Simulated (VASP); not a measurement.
Here is a VASP 6.6.1 calculation.

INCAR

```
SYSTEM = Fe3PO7
PREC = Accurate
ENCUT = 600
EDIFF = 1E-7
ISMEAR = -1
SIGMA = 0.02
LREAL = .FALSE.
LASPH = .TRUE.
NELM = 150
ALGO = Fast
ISIF = 2
LWAVE = .FALSE.
LCHARG = .FALSE.
ISPIN = 2
MAGMOM = 5 5 5 0 0 0 0 0 0 0 0
LORBIT = 11
LMAXMIX = 4
LDAU = .TRUE.
LDAUTYPE = 2
LDAUL = 2 -1 -1
LDAUU = 4 0 0
LDAUJ = 0 0 0
LDAUPRINT = 1
GGA = PS
LEFG = .TRUE.
```

File KPOINTS:

```
regular mesh
0
G
  5 5 5
  0 0 0
```

POSCAR

```
Fe3PO7
1.0
    4.0030000000      2.3111331276      2.2876666667
   -4.0030000000      2.3111331276      2.2876666667
    0.0000000000     -4.6222662551      2.2876666667
Fe P O
3 1 7
Direct
    0.5395000000      0.1485000000      0.5395000000
    0.5395000000      0.5395000000      0.1485000000
    0.1485000000      0.5395000000      0.5395000000
    0.0000000000      0.0000000000      0.0000000000
    0.2289000000      0.2289000000      0.2289000000
    0.3895000000      0.7668000000      0.3895000000
    0.3895000000      0.3895000000      0.7668000000
    0.7668000000      0.3895000000      0.3895000000
    0.8330000000      0.1440000000      0.8330000000
    0.8330000000      0.8330000000      0.1440000000
    0.1440000000      0.8330000000      0.8330000000
```

Potentials or basis: VASP PAW PBE potentials, release 64 (Fe_sv, P, O).

The run is started by

```bash
$ cat potpaw_PBE.64/Fe_sv/POTCAR potpaw_PBE.64/P/POTCAR potpaw_PBE.64/O/POTCAR > POTCAR
$ mpirun -np 1 vasp_std > vasp.out
```

Problem. Estimate the largest force.

Solution. 1.526 eV/Å.

Problem. Predict the band gap on the k mesh.

Solution. 1.70 eV, indirect (least direct gap 1.88 eV).

Problem. What does it give for the site moments?

Solution. Fe +4.13; P +0.03; O +0.16, +0.35, +0.12 μB.

Problem. Predict the pressure.

Solution. 3.9 GPa.

Forces in eV/Å, atoms in the order of the input:
```
Fe   0.018 -0.010  0.139
Fe   0.000  0.020  0.139
Fe  -0.018 -0.010  0.139
P    0.000  0.000  0.564
O    0.000  0.000  0.642
O   -0.048  0.028 -0.103
O    0.000 -0.055 -0.103
O    0.048  0.028 -0.103
O   -1.266  0.731 -0.438
O    0.000 -1.461 -0.438
O    1.266  0.731 -0.438
```

Caveat: the PAW data sets were made with another functional, which shifts forces and pressure a little; an odd mesh through Γ misses points on the zone boundary, where band edges often lie; only a ferromagnetic start was run, and an antiferromagnetic order may lie lower in energy.

Cost: the VASP run behind this (11 atoms in its input) took 12 min (wall time) on one MPI rank of Intel Xeon 6975P-C (Granite Rapids). The host was shared with other jobs, which can slow a run.
